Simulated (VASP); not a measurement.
# Rb2LiInF6 (I4/m) in VASP: further runs

The runs below take Rb2LiInF6 through single point, with PBEsol.

Everything below comes from runs of VASP 6.6.1. Logs are shortened: lines on timing, memory, paths and dates and some standing lists are left out, and cuts for length are marked.

### 1 The cell of the first run

It takes space group I4/m (No. 87, tetragonal). Conventional cell: a = 5.930 Å, b = 5.930 Å, c = 8.387 Å, α = 90.00°, β = 90.00°, γ = 90.00°. Within 3.8 Å of Rb (site symmetry -4) lie 12 F at 2.89 to 3.05 Å and 4 Li at 3.63 Å and 4 In at 3.63 Å. Within 2.8 Å of Li (site symmetry 4/m) lie 6 F at 2.11 Å. In (site symmetry 4/m) has 6 F at 2.09 Å within 2.8 Å. F (site symmetry m) has 1 In at 2.09 Å and 1 Li at 2.11 Å and 4 Rb at 2.89 to 3.05 Å and 8 F at 2.95 to 2.98 Å within 3.1 Å. F (site symmetry 4) has 1 In at 2.09 Å and 1 Li at 2.11 Å within 2.8 Å.

### 2 Single point, PBEsol (atoms displaced along a vibrational mode)

INCAR reads:

```
SYSTEM = Rb2LiInF6
  ALGO = Normal
  EDIFF = 1E-6
  ENCUT = 520
  GGA = PS
  ISIF = 2
  ISMEAR = 0
  LASPH = .TRUE.
  LCHARG = .FALSE.
  LREAL = .FALSE.
  LWAVE = .FALSE.
  NBANDS = 49
  NELM = 80
  PREC = Accurate
  SIGMA = 0.05
```

KPOINTS reads:

```
k-points
0
G
  6 6 6
  0 0 0
```

POSCAR reads:

```
Rb2LiInF6
1.0
    0.0000000000      4.1934749672      4.1934749672
    4.1934749672      0.0000000000      4.1934749672
    4.1934749672      4.1934749672      0.0000000000
Rb Li In F
2 1 1 6
Direct
    0.2500000000      0.2500000000      0.2500000000
    0.7500000000      0.7500000000      0.7500000000
    0.5000000000      0.5000000000      0.5000000000
    0.0000000000      0.0000000000      0.0000000000
    0.2355273422      0.2623547350      0.7644726578
    0.2623547350      0.7644726578      0.7376452650
    0.7644726578      0.7376452650      0.2355273422
    0.2489410386      0.7510589614      0.2489410386
    0.7510589614      0.2489410386      0.7510589614
    0.7376452650      0.2355273422      0.2623547350
```

Potentials or basis: VASP PAW PBE potentials, release 64 (Rb_sv, Li_sv, In_d, F).

Command:

```sh
cat potpaw_PBE.64/Rb_sv/POTCAR potpaw_PBE.64/Li_sv/POTCAR potpaw_PBE.64/In_d/POTCAR potpaw_PBE.64/F/POTCAR > POTCAR
mpirun -np 1 vasp_std > vasp.out
```

OUTCAR:

```text
SYSTEM = Rb2LiInF6
   EDIFF = 1E-6
   ENCUT = 520
   GGA = PS
   ISIF = 2
   ISMEAR = 0
   LASPH = .TRUE.
   LREAL = .FALSE.
   NELM = 80
   PREC = Accurate

 ion  position               nearest neighbor table
   1  0.250  0.250  0.250-   5 2.89   6 2.89   7 2.89  10 2.89   8 2.97   9 2.97   8 2.97   9 2.97
                             7 3.05   6 3.05   5 3.05  10 3.05   4 3.63   4 3.63   3 3.63   4 3.63
   2  0.750  0.750  0.750-   5 2.89   6 2.89   7 2.89  10 2.89   9 2.97   8 2.97   9 2.97   8 2.97
                            10 3.05   7 3.05   5 3.05   6 3.05   3 3.63   3 3.63   3 3.63   4 3.63
   3  0.500  0.500  0.500-   8 2.11   9 2.11   7 2.11   5 2.11   6 2.11  10 2.11   1 3.63   1 3.63
                             1 3.63   2 3.63   1 3.63   2 3.63   2 3.63   2 3.63
   4  0.000  0.000  0.000-   8 2.09   9 2.09   7 2.09   5 2.09   6 2.09  10 2.09   2 3.63   2 3.63
                             1 3.63   2 3.63   2 3.63   1 3.63   1 3.63   1 3.63
   5  0.236  0.262  0.764-   4 2.09   3 2.11   1 2.89   2 2.89   2 3.05   1 3.05
   6  0.262  0.764  0.738-   4 2.09   3 2.11   1 2.89   2 2.89   1 3.05   2 3.05
   7  0.764  0.738  0.236-   4 2.09   3 2.11   1 2.89   2 2.89   2 3.05   1 3.05
   8  0.249  0.751  0.249-   4 2.09   3 2.11   1 2.97   2 2.97   2 2.97   1 2.97
   9  0.751  0.249  0.751-   4 2.09   3 2.11   2 2.97   2 2.97   1 2.97   1 2.97
  10  0.738  0.236  0.262-   4 2.09   3 2.11   1 2.89   2 2.89   1 3.05   2 3.05

  LATTYP: Found a face centered cubic cell.
 ALAT       =     8.3869499344

  Lattice vectors:

 A1 = (   0.0000000000,   4.1934749672,   4.1934749672)
 A2 = (   4.1934749672,   0.0000000000,   4.1934749672)
 A3 = (   4.1934749672,   4.1934749672,   0.0000000000)

Analysis of symmetry for initial positions (statically):
=====================================================================
 Subroutine PRICEL returns:
 Original cell was already a primitive cell.

 Routine SETGRP: Setting up the symmetry group for a
 face centered cubic supercell.

 Subroutine GETGRP returns: Found  8 space group operations
 (whereof  8 operations were pure point group operations)
 out of a pool of 48 trial point group operations.

The static configuration has the point symmetry C_4h.

Analysis of symmetry for dynamics (positions and initial velocities):
=====================================================================
 Subroutine PRICEL returns:
 Original cell was already a primitive cell.

 Routine SETGRP: Setting up the symmetry group for a
 face centered cubic supercell.

 Subroutine GETGRP returns: Found  8 space group operations
 (whereof  8 operations were pure point group operations)
 out of a pool of 48 trial point group operations.

The dynamic configuration has the point symmetry C_4h.

 Subroutine INISYM returns: Found  8 space group operations
 (whereof  8 operations are pure point group operations),
 and found     1 'primitive' translations

----------------------------------------------------------------------------------------

                                     Primitive cell

  volume of cell :     147.4865

  direct lattice vectors                    reciprocal lattice vectors
     0.000000000  4.193474967  4.193474967    -0.119232857  0.119232857  0.119232857
     4.193474967  0.000000000  4.193474967     0.119232857 -0.119232857  0.119232857
     4.193474967  4.193474967  0.000000000     0.119232857  0.119232857 -0.119232857

  length of vectors
     5.930469172  5.930469172  5.930469172     0.206517366  0.206517366  0.206517366

  position of ions in fractional coordinates (direct lattice)
     0.250000000  0.250000000  0.250000000
     0.750000000  0.750000000  0.750000000
     0.500000000  0.500000000  0.500000000
     0.000000000  0.000000000  0.000000000
     0.235527342  0.262354735  0.764472658
     0.262354735  0.764472658  0.737645265
     0.764472658  0.737645265  0.235527342
     0.248941039  0.751058961  0.248941039
     0.751058961  0.248941039  0.751058961
     0.737645265  0.235527342  0.262354735

  ion indices of the primitive-cell ions
   primitive index   ion index
                 1           1
                 2           2
                 3           3
                 4           4
                 5           5
                 6           6
                 7           7
                 8           8
                 9           9
                10          10

----------------------------------------------------------------------------------------

 KPOINTS: k-points

Automatic generation of k-mesh.
 Grid dimensions read from file:
 generate k-points for:    6    6    6

 Generating k-lattice:

  Cartesian coordinates                     Fractional coordinates (reciprocal lattice)
    -0.019872143  0.019872143  0.019872143     0.166666667  0.000000000  0.000000000
     0.019872143 -0.019872143  0.019872143     0.000000000  0.166666667  0.000000000
     0.019872143  0.019872143 -0.019872143     0.000000000  0.000000000  0.166666667

  Length of vectors
     0.034419561  0.034419561  0.034419561

  Shift w.r.t. Gamma in fractional coordinates (k-lattice)
     0.000000000  0.000000000  0.000000000

 Subroutine IBZKPT returns following result:
 ===========================================

 Found     36 irreducible k-points:

 Following reciprocal coordinates:
            Coordinates               Weight
  0.000000  0.000000  0.000000      1.000000
  0.166667  0.000000  0.000000      8.000000
  0.333333  0.000000  0.000000      8.000000
  0.500000  0.000000  0.000000      4.000000
  0.166667  0.166667  0.000000      4.000000
  0.166667  0.000000  0.166667      2.000000
[... 16 lines left out ...]
 -0.333333  0.333333  0.000000      8.000000
  0.333333  0.000000 -0.333333      4.000000
 [... further k-points ...]
   k-points           NKPTS =     36   k-points in BZ     NKDIM =     36   number of bands    NBANDS=     49
   number of dos      NEDOS =    301   number of ions     NIONS =     10
   total plane-waves  NPLWV = 110592
   dimension x,y,z NGX =    48 NGY =   48 NGZ =   48
   dimension x,y,z NGXF=    96 NGYF=   96 NGZF=   96
   ions per type =               2   1   1   6
   NGX,Y,Z   is equivalent  to a cutoff of  13.46, 13.46, 13.46 a.u.
   NGXF,Y,Z  is equivalent  to a cutoff of  26.91, 26.91, 26.91 a.u.
 SYSTEM =  Rb2LiInF6
   PREC   = accura    normal or accurate (medium, high low for compatibility)
   ISTART =      0    job   : 0-new  1-cont  2-samecut
   ICHARG =      2    charge: 1-file 2-atom 10-const
   ISPIN  =      1    spin polarized calculation?
   LNONCOLLINEAR =      F non collinear calculations
   LSORBIT =      F    spin-orbit coupling
   LASPH  =      T    aspherical Exc in radial PAW
   ENCUT  =  520.0 eV  38.22 Ry    6.18 a.u.  11.03 11.03 11.03*2*pi/ulx,y,z
   NELM   =     80;   NELMIN=  2; NELMDL= -5     # of ELM steps
   EDIFF  = 0.1E-05   stopping-criterion for ELM
   LREAL  =      F    real-space projection
   EDIFFG = 0.1E-04   stopping-criterion for IOM
   NSW    =      0    number of steps for IOM
   IBRION =     -1    ionic relax: 0-MD 1-quasi-New 2-CG
   NFREE  =      0    steps in history (QN), initial steepest desc. (CG)
   ISIF   =      2    stress and relaxation
   ISYM   =      2    0-nonsym 1-usesym 2-fastsym
   POTIM  = 0.5000    time-step for ionic-motion
   TEBEG  =    0.0;   TEEND  =   0.0 temperature during run
   PSTRESS=    0.0 pullay stress
   NELECT =      76.0000    total number of electrons
   NUPDOWN=      -1.0000    fix difference up-down
   EMIN   =  10.00;   EMAX   =-10.00  energy-range for DOS
   EFERMI =   0.00;   METHOD = LEGACY
   ISMEAR =     0;   SIGMA  =   0.05  broadening in eV -4-tet -1-fermi 0-gaus
   EFERMI_NEDOS =   21; number of points for ismear=-14 and -15
   IALGO  =     38    algorithm
   IMIX   =      4    mixing-type and parameters
     AMIX     =   0.40;   BMIX     =  1.00
     AMIX_MAG =   1.60;   BMIX_MAG =  1.00
  volume/ion in A,a.u.               =      14.75        99.53
  Fermi-wavevector in a.u.,A,eV,Ry     =   1.312488  2.480242 23.437729  1.722624
  Thomas-Fermi vector in A             =   2.442877
   LORBIT       =      0    0 simple, 1 ext, 2 COOP (PROOUT), +10 PAW based schemes
   GGA     = PS    functional components
   LHFCALC =     F    Hartree Fock is set to
   AEXX    =    0.0000 exact exchange contribution
   IVDW    =     0    specifies the selected vdW correction
   LEPSILON=     F    determine dielectric tensor
   LRPA    =     F    only Hartree local field effects (RPA)
 non-spin polarized calculation
 Gauss-broadening in eV      SIGMA  =   0.05
  energy-cutoff  :      520.00
  volume of cell :      147.49
 maximum number of plane-waves:      3996
 NGX is ok and might be reduce to    48
   NGX = 23   NGY = 23   NGZ = 23

 number of electron      76.0000015 magnetization

 Free energy of the ion-electron system (eV)
  ---------------------------------------------------
  ext. energy  EPLUGINS =         0.00000000
  ---------------------------------------------------
  free energy    TOTEN  =       -46.37015648 eV

  energy without entropy =      -46.37015648  energy(sigma->0) =      -46.37015648

 E-fermi :  -1.1288     XC(G=0):  -9.6787

 val. band max:       -1.5026092221   @ k =   0.0000   0.0000   0.0000
 cond. band min:       3.9618373447   @ k =   0.0000   0.0000   0.0000
 fundamental gap:      5.4644465668
 Fermi energy:        -1.1288377650

 k-point     1 :       0.0000    0.0000    0.0000
  band No.  band energies     occupation
      1     -41.9833      2.00000
      2     -23.6217      2.00000
      3     -23.4964      2.00000
      4     -21.1519      2.00000
      5     -20.8586      2.00000
      6     -20.8539      2.00000
[... 41 lines left out ...]
     48      10.9473      0.00000
     49      12.2393      0.00000
[... 1194 lines left out ...]
     48      11.2074      0.00000
     49      11.2600      0.00000

 [... further k-points ...]

------------------------ aborting loop because EDIFF is reached ----------------------------------------

  FORCE on cell =-STRESS in cart. coord.  units (eV):
  Direction    XX          YY          ZZ          XY          YZ          ZX
  --------------------------------------------------------------------------------------
  -------------------------------------------------------------------------------------
  Total       -0.0000788      0.2098427     -0.0000788      0.0000000     -0.0000000      0.0000000
  in kB       -0.0008555      2.2795666     -0.0008555      0.0000000     -0.0000000      0.0000004
  external PRESSURE =       0.7592852 kB  Pullay stress =       0.0000000 kB

 VOLUME and BASIS-vectors are now :
 -----------------------------------------------------------------------------
  energy-cutoff  :      520.00
  volume of cell :      147.49
      direct lattice vectors                 reciprocal lattice vectors
     0.000000000  4.193474967  4.193474967    -0.119232857  0.119232857  0.119232857
     4.193474967  0.000000000  4.193474967     0.119232857 -0.119232857  0.119232857
     4.193474967  4.193474967  0.000000000     0.119232857  0.119232857 -0.119232857

 POSITION                                       TOTAL-FORCE (eV/Angst)
 -----------------------------------------------------------------------------------
      2.09674      2.09674      2.09674         0.000000      0.000000      0.000000
      6.29021      6.29021      6.29021         0.000000      0.000000      0.000000
      4.19347      4.19347      4.19347         0.000000      0.000000      0.000000
      0.00000      0.00000      0.00000         0.000000      0.000000      0.000000
      4.30597      4.19347      2.08786        -0.063991      0.000000      0.037366
      6.29909      4.19347      4.30597        -0.037366      0.000000     -0.063991
      4.08097      4.19347      6.29909         0.063991      0.000000     -0.037366
      4.19347      2.08786      4.19347         0.000000      0.060643      0.000000
      4.19347      6.29909      4.19347         0.000000     -0.060643      0.000000
      2.08786      4.19347      4.08097         0.037366      0.000000      0.063991
 -----------------------------------------------------------------------------------
    total drift:                                0.000000      0.000000     -0.000000

  FREE ENERGIE OF THE ION-ELECTRON SYSTEM (eV)
  ---------------------------------------------------
  free  energy   TOTEN  =       -46.3701564786 eV

  energy  without entropy=      -46.3701564786  energy(sigma->0) =      -46.37015648
```

Run time: 7.9 min. Hardware: 1 thread of Intel Xeon 8481C, shared host; peak memory 0.46 GiB.

What came out:

- Free energy: -46.3702 eV
- Largest force: 0.074 eV/Å
- Band gap on the k mesh: 5.46 eV

Forces on the atoms (eV/Å):
```
Rb   0.000  0.000  0.000
Rb   0.000  0.000  0.000
Li   0.000  0.000  0.000
In   0.000  0.000  0.000
F   -0.064  0.000  0.037
F   -0.037  0.000 -0.064
F    0.064  0.000 -0.037
F    0.000  0.061  0.000
F    0.000 -0.061  0.000
F    0.037  0.000  0.064
```

Caveat: the cell differs from its parent crystal (atoms displaced along a vibrational mode); the cutoff is under 1.25 times the usual one of these potentials, so pressure, stress and relaxed cells hold a basis-set (Pulay) error; the PAW data sets were made with another functional, which shifts forces and pressure a little; spin-orbit coupling is left out, which moves the levels of the heavy elements.

[end of part 1 of 2]
